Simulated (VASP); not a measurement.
# Driving VASP from ASE on Bi2Se3 (Paraguanajuatite), part 3 of 4

Do ASE scripts that read Bi2Se3 (Paraguanajuatite) from different structure formats give one answer, and do several routes find one equilibrium volume? All runs use PBEsol. Left out of this account: 1 further run (fields: a reference on another mesh). The start is a cell from a database of measured crystal structures.

VASP 6.6.1; PBEsol; plane waves and PAW (Bi_d, Se).

So far. Step 3 (Total energy, forces and stress (PBEsol, through ASE) …): The energy lies -0.48 meV an atom from the first script, since this cell and mesh sample the zone at other points.

**4. Full relaxation (PBEsol, through ASE)**

System of this step: Bi2Se3 (Paraguanajuatite). Symmetry: R-3m, No. 166, trigonal system. Conventional cell: a = 4.143 Å, b = 4.143 Å, c = 28.636 Å, α = 90.00°, β = 90.00°, γ = 120.00°. Nearest to Bi lie 6 Se at 2.85 to 3.07 Å. Nearest to Se lie 6 Bi at 3.07 Å. Se has 3 Bi at 2.85 Å nearest. Farther neighbours and most contacts between anions are not listed.

Properties are meant for the cell that this level of theory prefers, so cell and atoms are relaxed first (ISIF = 3) until forces and stress are small; EDIFFG sets the threshold.

File run.py:

```python
import numpy as np
from ase.calculators.vasp import Vasp
from ase import Atoms

atoms = Atoms(['Bi', 'Bi', 'Se', 'Se', 'Se'],
              cell=[[2.0715, 1.19598108, 9.54533333], [-2.0715, 1.19598108, 9.54533333], [0.0, -2.39196217, 9.54533333]],
              scaled_positions=[[0.4008, 0.4008, 0.4008], [0.5992, 0.5992, 0.5992], [0.0, 0.0, 0.0], [0.2117, 0.2117, 0.2117], [0.7883, 0.7883, 0.7883]],
              pbc=True)

calc = Vasp(
    xc='pbesol',
    pp='PBE',
    prec='Accurate',
    encut=400,
    ediff=1e-06,
    nelm=100,
    ismear=-1,
    sigma=0.05,
    lreal=False,
    algo='Normal',
    nbands=30,
    lorbit=11,
    lwave=False,
    lcharg=False,
    kpar=4,
    ibrion=2,
    nsw=60,
    isif=3,
    ediffg=-0.01,
    pp_version='64',
    setups={'Bi': '_d', 'Se': ''},
    kpts=(9, 9, 9),
    gamma=True,
    txt='vasp.out',
)
atoms.calc = calc

print("energy (eV):", round(atoms.get_potential_energy(), 6))
print("Fermi level (eV):", round(calc.get_fermi_level(), 4))
print("forces (eV/A):")
print(np.round(atoms.get_forces(), 4))
print("stress (GPa, Voigt, tension positive):", np.round(atoms.get_stress() * 160.21766, 3))
print("cell (A, degrees):", np.round(atoms.cell.cellpar(), 4))
print("volume (A^3):", round(atoms.get_volume(), 4))
print("positions:")
print(np.round(atoms.get_scaled_positions(), 5))
```

Potentials, in the order of the species: Bi_d and Se (PBE family, release 64).

Started as:

```bash
export ASE_VASP_COMMAND="mpirun -np 4 vasp_std"
python run.py
```

What it wrote:

```text
energy (eV): -22.048836
Fermi level (eV): 5.004
forces (eV/A):
[[-0.     -0.      0.0029]
 [-0.      0.     -0.0029]
 [ 0.      0.     -0.    ]
 [-0.      0.     -0.0048]
 [-0.     -0.      0.0048]]
stress (GPa, Voigt, tension positive): [ 0.022  0.022  0.038 -0.    -0.    -0.   ]
cell (A, degrees): [ 9.8163  9.8163  9.8163 24.2936 24.2936 24.2936]
volume (A^3): 140.727
positions:
[[0.4003  0.4003  0.4003 ]
 [0.5997  0.5997  0.5997 ]
 [0.      0.      0.     ]
 [0.21143 0.21143 0.21143]
 [0.78857 0.78857 0.78857]]
```

Run time: 9.1 min. Hardware: 4 MPI ranks of Intel Xeon Platinum 8488C (Sapphire Rapids), shared host; peak memory 3 GiB.

The INCAR that ASE wrote:

```
ENCUT = 400.000000
SIGMA = 0.050000
EDIFF = 1.00e-06
EDIFFG = -1.00e-02
ALGO = Normal
GGA = PS
PREC = Accurate
IBRION = 2
ISIF = 3
ISMEAR = -1
KPAR = 4
LORBIT = 11
NBANDS = 30
NELM = 100
NSW = 60
LCHARG = .FALSE.
LWAVE = .FALSE.
LREAL = .FALSE.
```

ASE turned this into the KPOINTS:

```
KPOINTS created by Atomic Simulation Environment
0
Gamma
9 9 9
0 0 0
```

vasp.out:

```text
[banner, memory and clock lines left out]
running    4 mpi-ranks, on    1 nodes
 distrk:  each k-point on    1 cores,    4 groups
 distr:  one band on    1 cores,    1 groups

 POSCAR found type information on POSCAR BiSe
 POSCAR found :  2 types and       5 ions
 [... a notice as in an earlier step ...]

 LDA part: xc-table for (Slater+PW92), standard interpolation
 POSCAR, INCAR and KPOINTS ok, starting setup
 FFT: planning ... GRIDC
 FFT: planning ... GRID_SOFT
 FFT: planning ... GRID
 WAVECAR not read
 entering main loop
       N       E                     dE             d eps       ncg     rms          rms(c)
[... 13 cycles as in an earlier step ...]
   1 F= -.22044940E+02 E0= -.22044810E+02  d E =-.220449E+02
 curvature:   0.00 expect dE= 0.000E+00 dE for cont linesearch  0.000E+00
 trial: gam= 0.00000 g(F)=  0.309E-02 g(S)=  0.211E-02 ort = 0.000E+00 (trialstep = 0.100E+01)
 search vector abs. value=  0.521E-02
 bond charge predicted
       N       E                     dE             d eps       ncg     rms          rms(c)
DAV:   1    -0.220720808158E+02   -0.27142E-01   -0.15936E+00  7764   0.103E+01    0.856E-01
DAV:   2    -0.220522162430E+02    0.19865E-01   -0.52845E-02  6452   0.242E+00    0.353E-01
DAV:   3    -0.220480789458E+02    0.41373E-02   -0.20759E-02  6984   0.150E+00    0.730E-02
DAV:   4    -0.220481392045E+02   -0.60259E-04   -0.63551E-04  5678   0.183E-01    0.468E-02
DAV:   5    -0.220481709962E+02   -0.31792E-04   -0.81182E-05  6266   0.550E-02    0.150E-02
DAV:   6    -0.220481754741E+02   -0.44779E-05   -0.20803E-05  6816   0.415E-02    0.480E-03
DAV:   7    -0.220481753008E+02    0.17335E-06   -0.14630E-06  3326   0.933E-03
   2 F= -.22048175E+02 E0= -.22048045E+02  d E =-.323566E-02
[...]
3 F= -.22048362E+02 E0= -.22048232E+02  d E =-.342269E-02
[...]
4 F= -.22048841E+02 E0= -.22048713E+02  d E =-.478423E-03
 trial-energy change:   -0.000478  1 .order   -0.000478   -0.001747    0.000792
 step:   0.7298(harm=  0.7298)  dis= 0.00392  next Energy=   -22.048964 (dE=-0.601E-03)
 bond charge predicted
       N       E                     dE             d eps       ncg     rms          rms(c)
DAV:   1    -0.220492055785E+02   -0.36478E-03   -0.56664E-02  7730   0.150E+00    0.994E-02
DAV:   2    -0.220490094821E+02    0.19610E-03   -0.12884E-03  6114   0.333E-01    0.432E-02
DAV:   3    -0.220489624279E+02    0.47054E-04   -0.25119E-04  6480   0.163E-01    0.796E-03
DAV:   4    -0.220489639523E+02   -0.15244E-05   -0.16107E-05  7002   0.277E-02    0.488E-03
DAV:   5    -0.220489647895E+02   -0.83714E-06   -0.36909E-07  3060   0.495E-03
   5 F= -.22048965E+02 E0= -.22048836E+02  d E =-.602453E-03
 curvature:  -0.48 expect dE=-0.100E-04 dE for cont linesearch -0.716E-06
 trial: gam= 0.00000 g(F)=  0.304E-05 g(S)=  0.179E-04 ort =-0.569E-04 (trialstep = 0.994E+00)
 search vector abs. value=  0.209E-04
 reached required accuracy - stopping structural energy minimisation
```

OUTCAR, selected parts (step 4):

```text
The static configuration has the point symmetry D_3d.

 Found     85 irreducible k-points:

   NELECT =      48.0000    total number of electrons

 E-fermi :   5.0040

 k-point     1 :       0.0000    0.0000    0.0000
  band No.  band energies     occupation
    ...
     21       3.0847      2.00000
     22       3.7080      2.00000
     23       3.7080      2.00000
     24       4.9459      1.52337
     25       5.0550      0.52949
     26       6.2609      0.00000
     27       6.2609      0.00000
     28       7.0213      0.00000
     29       7.6386      0.00000
     30       7.6386      0.00000

 k-point     2 :       0.1111   -0.0000    0.0000
  band No.  band energies     occupation
    ...
     20       3.2305      2.00000
     21       3.5068      2.00000
     22       3.5368      2.00000
     23       3.8636      2.00000
     24       4.2720      2.00000
     25       5.9078      0.00000
     26       6.6305      0.00000
     27       6.6631      0.00000
     28       7.0991      0.00000
     29       7.6178      0.00000
    ...

  Total       -0.0191970     -0.0191970     -0.0334245      0.0000000      0.0000000      0.0000000
  in kB       -0.2185584     -0.2185584     -0.3805375      0.0000000      0.0000000      0.0000000
  external PRESSURE =      -0.2725514 kB  Pullay stress =       0.0000000 kB

  energy-cutoff  :      400.00
  volume of cell :      140.73
      direct lattice vectors                 reciprocal lattice vectors
     2.065507308  1.192521198  9.522116011     0.242071281  0.139759919  0.035006225
    -2.065507308  1.192521198  9.522116011    -0.242071281  0.139759919  0.035006225
     0.000000000 -2.385042406  9.522116011     0.000000000 -0.279519838  0.035006225

 POSITION                                       TOTAL-FORCE (eV/Angst)
 -----------------------------------------------------------------------------------
      0.00000     -0.00000     11.43523        -0.000000     -0.000000      0.002925
      0.00000     -0.00000     17.13111        -0.000000      0.000000     -0.002925
      0.00000     -0.00000      0.00000         0.000000      0.000000     -0.000000
      0.00000     -0.00000      6.03983        -0.000000      0.000000     -0.004795
      0.00000     -0.00000     22.52652        -0.000000     -0.000000      0.004795
 -----------------------------------------------------------------------------------
    total drift:                               -0.000000      0.000000     -0.000000

  FREE ENERGIE OF THE ION-ELECTRON SYSTEM (eV)
  ---------------------------------------------------
  free  energy   TOTEN  =       -22.0489647895 eV

  energy  without entropy=      -22.0487074976  energy(sigma->0) =      -22.04883614

 reached required accuracy - stopping structural energy minimisation

 total charge
# of ion       s       p       d       tot
------------------------------------------
    1        1.611   1.073   9.963  12.647
    2        1.611   1.073   9.963  12.647
    3        1.475   2.310   0.022   3.807
    4        1.493   2.249   0.023   3.766
    5        1.493   2.249   0.023   3.766
--------------------------------------------------
tot          7.683   8.955  19.995  36.633

[... 7 parts as in an earlier step ...]

[... 5 further parts left out ...]
```

CONTCAR:

```
Bi Se
   1.00000000000000
     2.0655073082294519    1.1925211978047370    9.5221160112456644
    -2.0655073082294519    1.1925211978047370    9.5221160112456644
     0.0000000000000000   -2.3850424055561188    9.5221160112426020
  Bi              Se
     2     3
Direct
     0.4003043396610159    0.4003043396610159    0.4003043396610138
     0.5996956603389841    0.5996956603389841    0.5996956603389862
     0.0000000000000000    0.0000000000000000    0.0000000000000000
     0.2114316990758825    0.2114316990758825    0.2114316990758815
     0.7885683009241173    0.7885683009241173    0.7885683009241184
```

The bonds form layers, held to each other by dispersion, which PBEsol lacks, so the spacing between them is unreliable. The run keeps the 12 symmetry operations of its start, so it cannot find a distortion of lower symmetry.

The steps of the relaxation:

```tsv
step	energy less that of the first step (eV)	largest force (eV/Å)	pressure (GPa)	volume (Å³)
1	0.0000	0.1632	-0.30	141.89
2	-0.0032	0.0844	0.08	140.78
3	-0.0034	0.0631	0.20	140.45
4	-0.0039	0.0322	-0.09	140.85
5	-0.0040	0.0048	-0.03	140.73
```

```tsv
conventional cell, symmetrised	before	after	change
a (Å)	4.143	4.131	-0.3 %
b (Å)	4.143	4.131	-0.3 %
c (Å)	28.636	28.566	-0.2 %
volume (Å³/atom)	28.38	28.15	-0.8 %
```

The atoms that moved most (Å, as changes of fractional coordinates times the final cell):

```tsv
atom	dx	dy	dz	length
Bi1	0.000	0.000	-0.014	0.014
Bi2	0.000	0.000	0.014	0.014
Se4	0.000	0.000	-0.008	0.008
Se5	0.000	0.000	0.008	0.008
```

The relaxed structure:

```
Bi Se
1.0
     2.06551    1.19252    9.52212
    -2.06551    1.19252    9.52212
     0.00000   -2.38504    9.52212
Bi Se
2 3
Direct
  0.40030 0.40030 0.40030
  0.59970 0.59970 0.59970
  0.00000 0.00000 0.00000
  0.21143 0.21143 0.21143
  0.78857 0.78857 0.78857
```

This step gave:

```
electrons                       : 48
bands                           : 30
irreducible k-points            : 85
free energy (TOTEN)             : -22.05 eV
energy at zero smearing         : -22.05 eV
Fermi energy                    : 5.004 eV
pressure                        : -0.02726 GPa
SCF cycles over all ionic steps : 39
gap on the k-mesh               : 0.1091 eV
least direct gap on the k-mesh  : 0.1091 eV
```

It ends with a largest force of 0.005 eV/Å and a pressure of -0.03 GPa.

**5. Equation of state by an ASE loop (PBEsol)**

An ASE loop scales the volume and fits the energies, which gives the bulk modulus from energies alone.

File run.py:

```python
import numpy as np
from ase.calculators.vasp import Vasp
from ase.io import read
from ase.eos import EquationOfState
from ase.units import GPa

atoms = read('structure.vasp')

calc = Vasp(
    xc='pbesol',
    pp='PBE',
    prec='Accurate',
    encut=400,
    ediff=1e-06,
    nelm=100,
    ismear=-1,
    sigma=0.05,
    lreal=False,
    algo='Normal',
    nbands=30,
    lorbit=11,
    lwave=False,
    lcharg=False,
    kpar=4,
    isif=2,
    pp_version='64',
    setups={'Bi': '_d', 'Se': ''},
    kpts=(9, 9, 9),
    gamma=True,
    txt='vasp.out',
)
atoms.calc = calc

cell, volumes, energies = atoms.get_cell(), [], []
for x in [0.94, 0.96, 0.98, 1.0, 1.02, 1.04, 1.06]:
    atoms.set_cell(cell * x ** (1 / 3), scale_atoms=True)
    volumes.append(atoms.get_volume())
    energies.append(atoms.get_potential_energy())
    print(f"{x:.2f}  V = {volumes[-1]:.4f} A^3  E = {energies[-1]:.6f} eV")
v0, e0, b0 = EquationOfState(volumes, energies, eos="birchmurnaghan").fit()
print(f"V0 = {v0:.4f} A^3  E0 = {e0:.6f} eV  B0 = {b0 / GPa:.2f} GPa")
```

File structure.vasp:

```
Bi2Se3
1.0
    2.0715000000      1.1959810826      9.5453333333
   -2.0715000000      1.1959810826      9.5453333333
    0.0000000000     -2.3919621653      9.5453333333
Bi Se
2 3
Direct
    0.4008000000      0.4008000000      0.4008000000
    0.5992000000      0.5992000000      0.5992000000
    0.0000000000      0.0000000000      0.0000000000
    0.2117000000      0.2117000000      0.2117000000
    0.7883000000      0.7883000000      0.7883000000
```

Run time: 21 min. Hardware: 4 MPI ranks.

The INCAR that ASE wrote:

```
ENCUT = 400.000000
SIGMA = 0.050000
EDIFF = 1.00e-06
ALGO = Normal
GGA = PS
PREC = Accurate
ISIF = 2
ISMEAR = -1
KPAR = 4
LORBIT = 11
NBANDS = 30
NELM = 100
LCHARG = .FALSE.
LWAVE = .FALSE.
LREAL = .FALSE.
```

The KPOINTS that ASE wrote:

```
KPOINTS created by Atomic Simulation Environment
0
Gamma
9 9 9
0 0 0
```

VASP's own log, vasp.out (the last of its runs):

```text

```

The run was cut off at its time limit.

More ranks or a longer limit would be the way on.

**6. Relaxation driven by ASE (PBEsol)**

Here ASE drives the relaxation and calls VASP for forces and stress at each step.

File run.py:

```python
import numpy as np
from ase.calculators.vasp import Vasp
from ase import Atoms
from ase.optimize import BFGS
from ase.filters import FrechetCellFilter

atoms = Atoms(['Bi', 'Bi', 'Se', 'Se', 'Se'],
              cell=[[2.0715, 1.19598108, 9.54533333], [-2.0715, 1.19598108, 9.54533333], [0.0, -2.39196217, 9.54533333]],
              scaled_positions=[[0.4008, 0.4008, 0.4008], [0.5992, 0.5992, 0.5992], [0.0, 0.0, 0.0], [0.2117, 0.2117, 0.2117], [0.7883, 0.7883, 0.7883]],
              pbc=True)

calc = Vasp(
    xc='pbesol',
    pp='PBE',
    prec='Accurate',
    encut=400,
    ediff=1e-06,
    nelm=100,
    ismear=-1,
    sigma=0.05,
    lreal=False,
    algo='Normal',
    nbands=30,
    lorbit=11,
    lwave=False,
    lcharg=False,
    kpar=4,
    isif=2,
    pp_version='64',
    setups={'Bi': '_d', 'Se': ''},
    kpts=(9, 9, 9),
    gamma=True,
    txt='vasp.out',
)
atoms.calc = calc

BFGS(FrechetCellFilter(atoms)).run(fmax=0.02, steps=30)
print("cell (A, degrees):", np.round(atoms.cell.cellpar(), 4))
print("volume (A^3):", round(atoms.get_volume(), 4))
print("energy (eV):", round(atoms.get_potential_energy(), 6))
print("Fermi level (eV):", round(calc.get_fermi_level(), 4))
print("forces (eV/A):")
print(np.round(atoms.get_forces(), 4))
print("stress (GPa, Voigt, tension positive):", np.round(atoms.get_stress() * 160.21766, 3))
```

What it wrote:

```text
Step     Time          Energy          fmax
BFGS:    0 --:--:--      -22.044940        0.163211
BFGS:    1 --:--:--      -22.045868        0.134633
BFGS:    2 --:--:--      -22.048127        0.052146
BFGS:    3 --:--:--      -22.048210        0.045724
BFGS:    4 --:--:--      -22.048388        0.009762
cell (A, degrees): [ 9.817   9.817   9.817  24.2993 24.2993 24.2993]
volume (A^3): 140.8239
energy (eV): -22.048258
Fermi level (eV): 4.9917
forces (eV/A):
[[ 0.     -0.      0.0098]
 [-0.      0.     -0.0098]
 [ 0.      0.     -0.    ]
 [-0.      0.     -0.0066]
 [ 0.     -0.      0.0066]]
stress (GPa, Voigt, tension positive): [ 0.023  0.023  0.001 -0.    -0.     0.   ]
```

Run time: 17 min. Hardware: 4 MPI ranks; peak memory 2.6 GiB; 66 min of CPU time.

The INCAR that ASE wrote:

```
ENCUT = 400.000000
SIGMA = 0.050000
EDIFF = 1.00e-06
ALGO = Normal
GGA = PS
PREC = Accurate
ISIF = 2
ISMEAR = -1
KPAR = 4
LORBIT = 11
NBANDS = 30
NELM = 100
LCHARG = .FALSE.
LWAVE = .FALSE.
LREAL = .FALSE.
```

ASE turned this into the KPOINTS:

```
KPOINTS created by Atomic Simulation Environment
0
Gamma
9 9 9
0 0 0
```

VASP's own log, vasp.out (the last of its runs):

```text
[banner, memory and clock lines left out]
running    4 mpi-ranks, on    1 nodes
 distrk:  each k-point on    1 cores,    4 groups
 distr:  one band on    1 cores,    1 groups

 POSCAR found type information on POSCAR BiSe
 POSCAR found :  2 types and       5 ions
 [... a notice as in an earlier step ...]

 LDA part: xc-table for (Slater+PW92), standard interpolation
 POSCAR, INCAR and KPOINTS ok, starting setup
 FFT: planning ... GRIDC
 FFT: planning ... GRID_SOFT
 FFT: planning ... GRID
 WAVECAR not read
 WARNING: random wavefunctions but no delay for mixing, default for NELMDL
 entering main loop
       N       E                     dE             d eps       ncg     rms          rms(c)
DAV:   1     0.423238242906E+03    0.42324E+03   -0.20101E+04  5100   0.138E+03
DAV:   2     0.256267059592E+02   -0.39761E+03   -0.38375E+03  5428   0.381E+02
DAV:   3    -0.208245499633E+02   -0.46451E+02   -0.44219E+02  6682   0.144E+02
DAV:   4    -0.227070433158E+02   -0.18825E+01   -0.18678E+01  5946   0.304E+01
DAV:   5    -0.227737242032E+02   -0.66681E-01   -0.66628E-01  6854   0.566E+00    0.507E+00
DAV:   6    -0.220515882170E+02    0.72214E+00   -0.11311E+00  6598   0.765E+00    0.320E+00
DAV:   7    -0.220475720598E+02    0.40162E-02   -0.33362E-01  5776   0.253E+00    0.161E+00
DAV:   8    -0.220489197282E+02   -0.13477E-02   -0.45856E-02  6674   0.113E+00    0.510E-01
DAV:   9    -0.220482669242E+02    0.65280E-03   -0.23015E-03  6642   0.468E-01    0.118E-01
DAV:  10    -0.220483524331E+02   -0.85509E-04   -0.13875E-03  5622   0.191E-01    0.477E-02
DAV:  11    -0.220483762042E+02   -0.23771E-04   -0.16304E-04  6228   0.765E-02    0.291E-02
DAV:  12    -0.220483876640E+02   -0.11460E-04   -0.30002E-05  5312   0.280E-02    0.762E-03
DAV:  13    -0.220483880393E+02   -0.37526E-06   -0.46413E-06  5064   0.204E-02
   1 F= -.22048388E+02 E0= -.22048258E+02  d E =-.259144E-03
```

Parts of OUTCAR (step 6):

```text
   ENCUT  =  400.0 eV  29.40 Ry    5.42 a.u.  16.01 16.01 16.01*2*pi/ulx,y,z

   NELECT =      48.0000    total number of electrons

 E-fermi :   4.9917

 k-point     1 :       0.0000    0.0000    0.0000
  band No.  band energies     occupation
    ...
     21       3.0784      2.00000
     22       3.6972      2.00000
     23       3.6972      2.00000
     24       4.9331      1.52709
     25       5.0430      0.52798
     26       6.2511      0.00000
     27       6.2511      0.00000
     28       7.0098      0.00000
     29       7.6299      0.00000
     30       7.6299      0.00000

  Total       -0.0205930     -0.0205930     -0.0012959     -0.0000000      0.0000000      0.0000000
  in kB       -0.2342897     -0.2342897     -0.0147436     -0.0000000      0.0000000      0.0000000
  external PRESSURE =      -0.1611077 kB  Pullay stress =       0.0000000 kB

 POSITION                                       TOTAL-FORCE (eV/Angst)
 -----------------------------------------------------------------------------------
      0.00000     -0.00000     11.43407         0.000000     -0.000000      0.009785
      0.00000     -0.00000     17.13413        -0.000000      0.000000     -0.009785
      0.00000      0.00000      0.00000         0.000000      0.000000     -0.000000
      0.00000     -0.00000      6.04291        -0.000000      0.000000     -0.006560
      0.00000     -0.00000     22.52529         0.000000     -0.000000      0.006560
 -----------------------------------------------------------------------------------
    total drift:                                0.000000     -0.000000     -0.000000

  FREE ENERGIE OF THE ION-ELECTRON SYSTEM (eV)
  ---------------------------------------------------
  free  energy   TOTEN  =       -22.0483880393 eV

  energy  without entropy=      -22.0481288953  energy(sigma->0) =      -22.04825847

[... 3 parts as in an earlier step ...]

[... 13 further parts left out ...]
```

This step gave:

```
optimizer steps   : 4
volume after bfgs : 28.16 Å³/atom
```

**7. Side by side**

| run | atoms | mesh | energy (eV/atom) | pressure (GPa) |
| --- | --- | --- | --- | --- |
| ASE, structure typed into the script | 5 | 9×9×9 | -4.40896 | -0.305 |
| ASE, structure read from a CIF with its space group | 15 | 6×6×1 | -4.40945 | -0.343 |

[end of part 3 of 4]

[Lines on the potential files, build, host, timing and source positions are cut from VASP's logs without a mark.]

[Logs are printed without paths, hosts, clocks, repeated set-up lines and the standing remarks that a program may print on its own settings, such as how far it seeks lower states.]

[Hosts, paths, dates, database ids (printed as entryN), source tags and the programs' standing remarks are cut or masked in the printed files.]

[A measured line is paired with the nearest computed mode of its activity, which favours agreement.]

[In band tables of VASP the shares of atoms and orbitals are scaled to a sum of 1 inside the atoms' spheres.]
